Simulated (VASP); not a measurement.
# GeSe: input slips in a phonon run and what they do, part 2 of 2

Aim: see how common mistakes in a phonon run show up, on GeSe. The starting structure is a measured crystal structure from the Crystallography Open Database.

VASP 6.6.1.

Results so far: reference B2g (4) 213.9 cm⁻¹.

## (3) Modes with a cutoff far too low

Level of this step: LDA; plane waves and PAW (Se, Ge_d) (VASP).

A slip made on purpose: a cutoff far too low. Against step 2 the input has ENCUT = 170 (also changed: NELM).

INCAR reads:

```
SYSTEM = GeSe
PREC = Accurate
ENCUT = 170
EDIFF = 1E-08
NELM = 60
ISMEAR = 0
SIGMA = 0.03
LREAL = .FALSE.
ALGO = Normal
GGA = CA
NBANDS = 49
LORBIT = 11
LWAVE = .FALSE.
LCHARG = .FALSE.
KPAR = 8
IBRION = 6
NFREE = 2
POTIM = 0.015
NSW = 1
ISIF = 2
```

POSCAR reads:

```
GeSe
1.0
   10.6807626132      0.0000000000      0.0000000000
    0.0000000000      3.8395937186      0.0000000000
    0.0000000000      0.0000000000      4.1846565932
Se Ge
4 4
Direct
    0.3568728318      0.2500000000      0.0082879526
    0.6431271682      0.7500000000      0.9917120474
    0.1431271682      0.7500000000      0.5082879526
    0.8568728318      0.2500000000      0.4917120474
    0.6208639694      0.2500000000      0.3968088106
    0.3791360306      0.7500000000      0.6031911894
    0.8791360306      0.7500000000      0.8968088106
    0.1208639694      0.2500000000      0.1031911894
```

KPOINTS reads:

```
Automatic mesh
0
Gamma
2 6 6
0 0 0
```

The projector-augmented-wave data sets are Se and Ge_d (LDA family, release 64).

On the command line:

```
mpirun -np 8 vasp_std
```

What it wrote:

```text
[banner, memory and clock lines left out]
running    8 mpi-ranks, on    1 nodes
[...]
[... a notice as in an earlier step ...]

 LDA part: xc-table for (Slater(with rela. corr.)+CA(PZ))
 , standard interpolation
 POSCAR, INCAR and KPOINTS ok, starting setup
[...]
entering main loop
       N       E                     dE             d eps       ncg     rms          rms(c)
DAV:   1     0.466623945151E+03    0.46662E+03   -0.23352E+04  3336   0.996E+02
DAV:   2     0.384290180414E+02   -0.42819E+03   -0.40758E+03  3392   0.289E+02
DAV:   3    -0.690139370367E+01   -0.45330E+02   -0.43797E+02  3647   0.851E+01
DAV:   4    -0.813016785408E+01   -0.12288E+01   -0.12163E+01  3652   0.131E+01
[...]
DAV:  13    -0.387022119857E+01   -0.16336E-06   -0.13331E-06  3646   0.375E-03    0.177E-03
DAV:  14    -0.387022117908E+01    0.19496E-07   -0.12097E-07  3009   0.144E-03    0.523E-04
DAV:  15    -0.387022117952E+01   -0.43656E-09   -0.26611E-08  2773   0.722E-04
   1 F= -.38702212E+01 E0= -.38702212E+01  d E =-.119418E-10
[... from here on, the cycles between the ionic steps are left out ...]
   2 F= -.38685216E+01 E0= -.38685216E+01  d E =-.249555E-10
   3 F= -.38707250E+01 E0= -.38707250E+01  d E =-.788695E-11
   4 F= -.38697992E+01 E0= -.38697992E+01  d E =-.150326E-10
   5 F= -.38697992E+01 E0= -.38697992E+01  d E =-.989081E-11
   6 F= -.38684616E+01 E0= -.38684616E+01  d E =-.181682E-10
   7 F= -.38707681E+01 E0= -.38707681E+01  d E =-.680566E-11
   8 F= -.38759393E+01 E0= -.38759393E+01  d E =-.677353E-11
   9 F= -.38630608E+01 E0= -.38630608E+01  d E =-.288178E-10
  10 F= -.38698226E+01 E0= -.38698226E+01  d E =-.100100E-10
  11 F= -.38698226E+01 E0= -.38698226E+01  d E =-.102272E-10
  12 F= -.38659885E+01 E0= -.38659885E+01  d E =-.214692E-10
  13 F= -.38733406E+01 E0= -.38733406E+01  d E =-.622799E-11
 Finite differences progress:
  Degree of freedom:   6/  6
  Displacement:        2/  2
  Total:              12/ 12
```

The job ended after 72 s (8 MPI ranks of AMD EPYC 7R43, shared host; peak memory 1.7 GiB).

From OUTCAR (step 3):

```text
  Total     -274.5031594   -273.4936795   -275.2077549      0.0000000      0.0000000     -0.0339010
  in kB    -2562.7755404  -2553.3509846  -2569.3536802      0.0000000      0.0000000     -0.3165013
  external PRESSURE =   -2561.8267350 kB  Pullay stress =       0.0000000 kB

 POSITION                                       TOTAL-FORCE (eV/Angst)
 -----------------------------------------------------------------------------------
      3.81167      0.95990      0.03468        -0.072480      0.000000     -0.078391
      6.86909      2.87970      4.14997         0.079928      0.000000      0.019313
      1.52871      2.87970      2.12701         0.072447      0.000000     -0.077086
      9.15206      0.95990      2.05765        -0.070573      0.000000      0.077452
      6.63130      0.95990      1.64551         0.420684      0.000000     -0.169861
      4.04946      2.87970      2.52415        -0.429712      0.000000      0.261939
      9.38984      2.87970      3.75284        -0.429264      0.000000     -0.286931
      1.29092      0.95990      0.43182         0.428969      0.000000      0.253564
 -----------------------------------------------------------------------------------
    total drift:                                0.001354      0.000000      0.002007

  FREE ENERGIE OF THE ION-ELECTRON SYSTEM (eV)
  ---------------------------------------------------
  free  energy   TOTEN  =        -3.8733406350 eV

  energy  without entropy=       -3.8733406350  energy(sigma->0) =       -3.87334064

[... 1 part as in an earlier step ...]

[... 2 further parts left out ...]
[key lines of the parts left out:]
E-fermi :   5.1032
```

The last energy, forces and stress in OUTCAR belong to the last displaced cell, not to that of POSCAR.

With a cutoff far too low the compared modes are at the top B1u (3) 232.6, B3u (3) 203.7 cm⁻¹, at the bottom Ag (1) -79.4, B2g (1) -87.3 cm⁻¹, with 15 more of the listed ones between; B2g (1), real with the reference, turns imaginary. Imaginary, given as negative numbers: B2g (1), Ag (1) and B3g (1).

## (4) Modes with a loose electronic threshold

A slip made on purpose: a loose electronic threshold. Against step 2 the input has EDIFF = 1E-04 (also changed: NELM).

INCAR: that of step 3 with these lines changed.

```diff
@@ -2,4 +2,4 @@
 PREC = Accurate
-ENCUT = 170
-EDIFF = 1E-08
+ENCUT = 450
+EDIFF = 1E-04
 NELM = 60
```

POSCAR is that of step 3.

KPOINTS is that of step 3.

On the command line:

```
mpirun -np 8 vasp_std
```

What it wrote:

```text
[... set-up lines as in an earlier step ...]
 entering main loop
       N       E                     dE             d eps       ncg     rms          rms(c)
[... 9 cycles as in an earlier step ...]
DAV:  10    -0.391267437815E+02   -0.11027E-04   -0.23971E-04  2972   0.851E-02
   1 F= -.39126744E+02 E0= -.39126744E+02  d E =-.867573E-11
[... from here on, the cycles between the ionic steps are left out ...]
   2 F= -.39126138E+02 E0= -.39126138E+02  d E =-.208232E-10
   3 F= -.39126090E+02 E0= -.39126090E+02  d E =-.652357E-11
   4 F= -.39126280E+02 E0= -.39126280E+02  d E =-.970184E-11
   5 F= -.39126301E+02 E0= -.39126301E+02  d E =-.858179E-11
   6 F= -.39126181E+02 E0= -.39126181E+02  d E =-.154277E-10
   7 F= -.39126131E+02 E0= -.39126131E+02  d E =-.476411E-11
   8 F= -.39126176E+02 E0= -.39126176E+02  d E =-.668577E-11
   9 F= -.39126191E+02 E0= -.39126191E+02  d E =-.235968E-10
  10 F= -.39126404E+02 E0= -.39126404E+02  d E =-.792796E-11
  11 F= -.39126404E+02 E0= -.39126404E+02  d E =-.102089E-10
  12 F= -.39126170E+02 E0= -.39126170E+02  d E =-.169675E-10
  13 F= -.39126188E+02 E0= -.39126188E+02  d E =-.104392E-10
 Finite differences progress:
  Degree of freedom:   6/  6
  Displacement:        2/  2
  Total:              12/ 12
```

It took 2.6 min on 8 MPI ranks; peak memory 3.9 GiB.

Parts of OUTCAR (step 4):

```text
  Total        0.0216174      0.0680044      0.1142523      0.0000000      0.0000000     -0.0333827
  in kB        0.2018213      0.6348928      1.0666657      0.0000000      0.0000000     -0.3116626
  external PRESSURE =       0.6344599 kB  Pullay stress =       0.0000000 kB

 POSITION                                       TOTAL-FORCE (eV/Angst)
 -----------------------------------------------------------------------------------
      3.81167      0.95990      0.03468         0.002146      0.000000     -0.000532
      6.86909      2.87970      4.14997         0.005246      0.000000     -0.061554
      1.52871      2.87970      2.12701        -0.003805      0.000000      0.000516
      9.15206      0.95990      2.05765         0.004793      0.000000      0.000402
      6.63130      0.95990      1.64551        -0.012390      0.000000      0.073733
      4.04946      2.87970      2.52415         0.003426      0.000000     -0.005062
      9.38984      2.87970      3.75284         0.002610      0.000000     -0.009563
      1.29092      0.95990      0.43182        -0.002026      0.000000      0.002060
 -----------------------------------------------------------------------------------
    total drift:                                0.001867      0.006923      0.001058

  FREE ENERGIE OF THE ION-ELECTRON SYSTEM (eV)
  ---------------------------------------------------
  free  energy   TOTEN  =       -39.1261875381 eV

  energy  without entropy=      -39.1261875381  energy(sigma->0) =      -39.12618754

[... 2 parts as in an earlier step ...]

[... 1 further part left out ...]
[key lines of the parts left out:]
E-fermi :   5.2372
```

With a loose electronic threshold the compared modes are at the top B2g (4) 222.3, B3u (3) 194.4 cm⁻¹, at the bottom B3g (1) 60.4, Ag (1) 49.7 cm⁻¹, with 15 more of the listed ones between; the largest shift among the levels compared is +25.1 cm⁻¹, in B3g (1), from the reference.

## (5) Modes with a structure that was not relaxed

A slip made on purpose: a structure that was not relaxed. Against step 2 the input has another starting structure (also changed: NELM).

INCAR: that of step 4 with these lines changed.

```diff
@@ -3,3 +3,3 @@
 ENCUT = 450
-EDIFF = 1E-04
+EDIFF = 1E-08
 NELM = 60
```

POSCAR reads:

```
GeSe
1.0
   10.8200000000      0.0000000000      0.0000000000
    0.0000000000      3.8500000000      0.0000000000
    0.0000000000      0.0000000000      4.4000000000
Se Ge
4 4
Direct
    0.3540000000      0.2500000000      0.0000000000
    0.6460000000      0.7500000000      0.0000000000
    0.1460000000      0.7500000000      0.5000000000
    0.8540000000      0.2500000000      0.5000000000
    0.6210000000      0.2500000000      0.3890000000
    0.3790000000      0.7500000000      0.6110000000
    0.8790000000      0.7500000000      0.8890000000
    0.1210000000      0.2500000000      0.1110000000
```

KPOINTS is that of step 4.

On the command line:

```
mpirun -np 8 vasp_std
```

What it wrote:

```text
[... set-up lines as in an earlier step ...]
 entering main loop
       N       E                     dE             d eps       ncg     rms          rms(c)
DAV:   1     0.855867819919E+03    0.85587E+03   -0.33787E+04  3912   0.315E+03
DAV:   2     0.126660925666E+03   -0.72921E+03   -0.69947E+03  3144   0.885E+02
DAV:   3    -0.269513266258E+02   -0.15361E+03   -0.14687E+03  3643   0.213E+02
DAV:   4    -0.391027429316E+02   -0.12151E+02   -0.11939E+02  3755   0.664E+01
[...]
DAV:  13    -0.390438422357E+02   -0.90464E-07   -0.10764E-06  3548   0.568E-03    0.110E-03
DAV:  14    -0.390438422191E+02    0.16653E-07   -0.11214E-07  2937   0.170E-03    0.480E-04
DAV:  15    -0.390438422179E+02    0.11587E-08   -0.25223E-08  2937   0.844E-04
   1 F= -.39043842E+02 E0= -.39043842E+02  d E =-.271788E-11
[... from here on, the cycles between the ionic steps are left out ...]
   2 F= -.39042944E+02 E0= -.39042944E+02  d E =-.870140E-11
   3 F= -.39043503E+02 E0= -.39043503E+02  d E =-.302515E-11
   4 F= -.39043387E+02 E0= -.39043387E+02  d E =-.307001E-11
   5 F= -.39043387E+02 E0= -.39043387E+02  d E =-.358154E-11
   6 F= -.39041855E+02 E0= -.39041855E+02  d E =-.133424E-26
   7 F= -.39044578E+02 E0= -.39044578E+02  d E =-.189793E-12
   8 F= -.39044449E+02 E0= -.39044449E+02  d E =-.277643E-27
   9 F= -.39042140E+02 E0= -.39042140E+02  d E =-.142438E-11
  10 F= -.39043518E+02 E0= -.39043518E+02  d E =-.210713E-11
  11 F= -.39043518E+02 E0= -.39043518E+02  d E =-.380501E-11
  12 F= -.39041751E+02 E0= -.39041751E+02  d E =-.282511E-11
  13 F= -.39044828E+02 E0= -.39044828E+02  d E =-.500579E-11
 Finite differences progress:
  Degree of freedom:   6/  6
  Displacement:        2/  2
  Total:              12/ 12
```

It took 6 min on 8 MPI ranks; peak memory 3.9 GiB; 46 min of CPU time.

From OUTCAR (step 5):

```text
  Total       -2.4576797     -2.9771824     -3.3102710      0.0000000      0.0000000     -0.0404747
  in kB      -21.4830138    -26.0240782    -28.9356649      0.0000000      0.0000000     -0.3537961
  external PRESSURE =     -25.4809190 kB  Pullay stress =       0.0000000 kB

 POSITION                                       TOTAL-FORCE (eV/Angst)
 -----------------------------------------------------------------------------------
      3.83028      0.96250      0.00000        -0.018313      0.000000     -0.091236
      6.98972      2.88750      0.00000         0.028428      0.000000      0.029270
      1.57972      2.88750      2.20000         0.017445      0.000000     -0.091044
      9.24028      0.96250      2.20000        -0.018581      0.000000      0.090163
      6.71922      0.96250      1.69660         0.064190      0.000000     -0.027444
      4.10078      2.88750      2.68840        -0.074913      0.000000      0.098113
      9.51078      2.88750      3.91160        -0.074848      0.000000     -0.114110
      1.30922      0.96250      0.48840         0.076592      0.000000      0.106288
 -----------------------------------------------------------------------------------
    total drift:                                0.000815      0.000000      0.000232

  FREE ENERGIE OF THE ION-ELECTRON SYSTEM (eV)
  ---------------------------------------------------
  free  energy   TOTEN  =       -39.0448284564 eV

  energy  without entropy=      -39.0448284564  energy(sigma->0) =      -39.04482846

[... 1 part as in an earlier step ...]

[... 2 further parts left out ...]
[key lines of the parts left out:]
E-fermi :   4.4012
```

With a structure that was not relaxed the compared modes are at the top B2g (4) 215.7, B3u (3) 189.7 cm⁻¹, at the bottom Ag (1) 35.9, B3g (1) 34.8 cm⁻¹, with 15 more of the listed ones between; the largest shift among the levels compared is -15.8 cm⁻¹, in B2g (1), from the reference.

## (6) Modes with a k mesh far too coarse

A slip made on purpose: a k mesh far too coarse. Against step 2 the input has a 1×1×1 mesh (also changed: NELM and KPAR).

INCAR: that of step 5 with these lines changed.

```diff
@@ -14,3 +14,2 @@
 LCHARG = .FALSE.
-KPAR = 8
 IBRION = 6
```

POSCAR reads:

```
GeSe
1.0
   10.6807626132      0.0000000000      0.0000000000
    0.0000000000      3.8395937186      0.0000000000
    0.0000000000      0.0000000000      4.1846565932
Se Ge
4 4
Direct
    0.3568728318      0.2500000000      0.0082879526
    0.6431271682      0.7500000000      0.9917120474
    0.1431271682      0.7500000000      0.5082879526
    0.8568728318      0.2500000000      0.4917120474
    0.6208639694      0.2500000000      0.3968088106
    0.3791360306      0.7500000000      0.6031911894
    0.8791360306      0.7500000000      0.8968088106
    0.1208639694      0.2500000000      0.1031911894
```

KPOINTS reads:

```
Automatic mesh
0
Gamma
1 1 1
0 0 0
```

On the command line:

```
mpirun -np 8 vasp_std
```

What it wrote:

```text
[banner, memory and clock lines left out]
running    8 mpi-ranks, on    1 nodes
[...]
[... a notice as in an earlier step ...]

 LDA part: xc-table for (Slater(with rela. corr.)+CA(PZ))
 , standard interpolation
|                                                                             |
|           W    W    AA    RRRRR   N    N  II  N    N   GGGG   !!!           |
|           W    W   A  A   R    R  NN   N  II  NN   N  G    G  !!!           |
|           W    W  A    A  R    R  N N  N  II  N N  N  G       !!!           |
|           W WW W  AAAAAA  RRRRR   N  N N  II  N  N N  G  GGG   !            |
|           WW  WW  A    A  R   R   N   NN  II  N   NN  G    G                |
|           W    W  A    A  R    R  N    N  II  N    N   GGGG   !!!           |
|                                                                             |
|     The number of bands has been changed from the values supplied in        |
|     The orbitals not found in the WAVECAR file will be initialized with     |
[...]
DAV:   4    -0.320160444033E+02   -0.12946E+02   -0.12765E+02   144   0.631E+01
[...]
DAV:  13    -0.311653618755E+02   -0.93652E-06   -0.59793E-06   144   0.860E-03    0.233E-03
DAV:  14    -0.311653618097E+02    0.65787E-07   -0.49715E-07   136   0.410E-03    0.100E-03
DAV:  15    -0.311653618093E+02    0.37289E-09   -0.61999E-08   112   0.101E-03
   1 F= -.31165362E+02 E0= -.31165362E+02  d E =-.283188E-22
[... from here on, the cycles between the ionic steps are left out ...]
   2 F= -.31212351E+02 E0= -.31212351E+02  d E =-.220304E-20
   3 F= -.31117769E+02 E0= -.31117769E+02  d E =-.371457E-22
   4 F= -.31164594E+02 E0= -.31164594E+02  d E =-.225681E-22
   5 F= -.31164594E+02 E0= -.31164594E+02  d E =-.225611E-22
   6 F= -.31190655E+02 E0= -.31190655E+02  d E =-.541900E-23
   7 F= -.31138821E+02 E0= -.31138821E+02  d E =-.279767E-21
   8 F= -.31169501E+02 E0= -.31169501E+02  d E =-.180710E-20
   9 F= -.31159812E+02 E0= -.31159812E+02  d E =-.282000E-21
  10 F= -.31164522E+02 E0= -.31164522E+02  d E =-.286609E-22
  11 F= -.31164522E+02 E0= -.31164522E+02  d E =-.286858E-22
  12 F= -.31178718E+02 E0= -.31178718E+02  d E =-.641930E-22
  13 F= -.31150950E+02 E0= -.31150950E+02  d E =-.255569E-22
 Finite differences progress:
  Degree of freedom:   6/  6
  Displacement:        2/  2
  Total:              12/ 12
```

Elapsed: 16 s, on 8 MPI ranks; peak memory 0.83 GiB; 2 min of CPU time.

Parts of OUTCAR (step 6):

```text
  Total       13.5229777     20.4419926     15.7752412      0.0000000      0.0000000     -0.0440398
  in kB      126.2512120    190.8474892    147.2784594      0.0000000      0.0000000     -0.4111575
  external PRESSURE =     154.7923869 kB  Pullay stress =       0.0000000 kB

 POSITION                                       TOTAL-FORCE (eV/Angst)
 -----------------------------------------------------------------------------------
      3.81167      0.95990      0.03468         3.162594      0.000000      1.728932
      6.86909      2.87970      4.14997        -3.154371      0.000000     -1.799921
      1.52871      2.87970      2.12701        -3.157061      0.000000      1.734401
      9.15206      0.95990      2.05765         3.176948      0.000000     -1.733556
      6.63130      0.95990      1.64551         0.287105      0.000000      0.995583
      4.04946      2.87970      2.52415        -0.306048      0.000000     -0.923022
      9.38984      2.87970      3.75284        -0.327055      0.000000      0.917016
      1.29092      0.95990      0.43182         0.317887      0.000000     -0.919433
 -----------------------------------------------------------------------------------
    total drift:                                0.000284      0.000003     -0.000503

  FREE ENERGIE OF THE ION-ELECTRON SYSTEM (eV)
  ---------------------------------------------------
  free  energy   TOTEN  =       -31.1509498005 eV

  energy  without entropy=      -31.1509498005  energy(sigma->0) =      -31.15094980

[... 1 part as in an earlier step ...]

[... 2 further parts left out ...]
[key lines of the parts left out:]
E-fermi :   5.1278
```

With a k mesh far too coarse the compared modes are at the top B2g (4) 262.1, B2u 234.1 cm⁻¹, at the bottom Ag (1) -105.8, B1u (1) -168.5 cm⁻¹, with 15 more of the listed ones between; B1u (1), real with the reference, turns imaginary. Imaginary, given as negative numbers: B1u (1), B2g (1) and Ag (1), and further levels that aren't compared.

## (7) Comparison

| run | B2g (4) | B3u (3) | B2g (3) | Ag (4) | B2g (1) | Ag (2) | Ag (1) | B3g (1) | imaginary modes, each partner counted | core minutes |
| --- | --- | --- | --- | --- | --- | --- | --- | --- | --- | --- |
| reference | 213.9 | 191.2 | 188.9 | 184.1 | 71.6 | 68.6 | 39.5 | 35.3 | 0 | 43.5 |
| a cutoff far too low | 200.6 | 203.7 | 181.1 | 191.1 | -87.3 | 100.4 | -79.4 | -71.9 | 3 | 9.6 |
| a loose electronic threshold | 222.3 | 194.4 | 193.2 | 192.0 | 81.3 | 81.0 | 49.7 | 60.4 | 0 | 20.9 |
| a structure that was not relaxed | 215.7 | 189.7 | 187.7 | 181.8 | 55.8 | 72.6 | 35.9 | 34.8 | 0 | 47.7 |
| a k mesh far too coarse | 262.1 | 212.5 | 168.3 | 215.1 | -75.2 | 62.1 | -105.8 | 64.8 | 4 | 2.11 |

Modes are in cm⁻¹, degenerate ones as one, matched between runs by symmetry and order. A number in brackets counts the listed modes of one symmetry from the lowest. The symmetry labels come from an automatic analysis and can be wrong where levels nearly coincide. Levels within 1 cm⁻¹ of another in the first run are left out, since their labels are uncertain. Between the highest four and the lowest four, 11 more are left out. Core minutes are wall time times ranks of the run shown, on a shared host.

## (8) What came out

- B2g (4), reference: 213.9 cm⁻¹
- B3g (1), reference: 35.3 cm⁻¹
- B2g (4), a cutoff far too low: 200.6 cm⁻¹
- B3g (1), a cutoff far too low: -71.9 cm⁻¹
- B2g (4), a loose electronic threshold: 222.3 cm⁻¹
- B3g (1), a loose electronic threshold: 60.4 cm⁻¹
- B2g (4), a structure that was not relaxed: 215.7 cm⁻¹
- B3g (1), a structure that was not relaxed: 34.8 cm⁻¹
- B2g (4), a k mesh far too coarse: 262.1 cm⁻¹
- B3g (1), a k mesh far too coarse: 64.8 cm⁻¹

Finished, but with signs in the output that stand out against the reference: a cutoff far too low, with B2g (1) turned imaginary, like 2 more of the compared levels (signs: a pressure of -256.3 GPa on the undisplaced cell, forces of up to 0.50 eV/Å on the undisplaced atoms, a translation at -4 cm⁻¹ instead of zero and imaginary modes); a loose electronic threshold, with modes among those compared off by up to +25 cm⁻¹, in B3g (1) (signs: a pressure of 0.2 GPa on the undisplaced cell and a translation at -10 cm⁻¹ instead of zero); a structure that was not relaxed, with modes among those compared off by up to -16 cm⁻¹, in B2g (1) (signs: a pressure of -2.6 GPa on the undisplaced cell and forces of up to 0.13 eV/Å on the undisplaced atoms); a k mesh far too coarse, with B1u (1) turned imaginary, like 2 more of the compared levels (signs: a pressure of 15.4 GPa on the undisplaced cell, forces of up to 3.60 eV/Å on the undisplaced atoms and imaginary modes). The frequencies are harmonic, and the splitting of polar modes by their long-range field is left out. Further runs on this material are not shown.

[Lines on the potential files, build, host, timing and source positions are cut from VASP's logs without a mark.]

[Logs are printed without paths, hosts, clocks, repeated set-up lines and the standing remarks that a program may print on its own settings, such as how far it seeks lower states.]

[Hosts, paths, dates, database ids (printed as entryN), source tags and the programs' standing remarks are cut or masked in the printed files.]
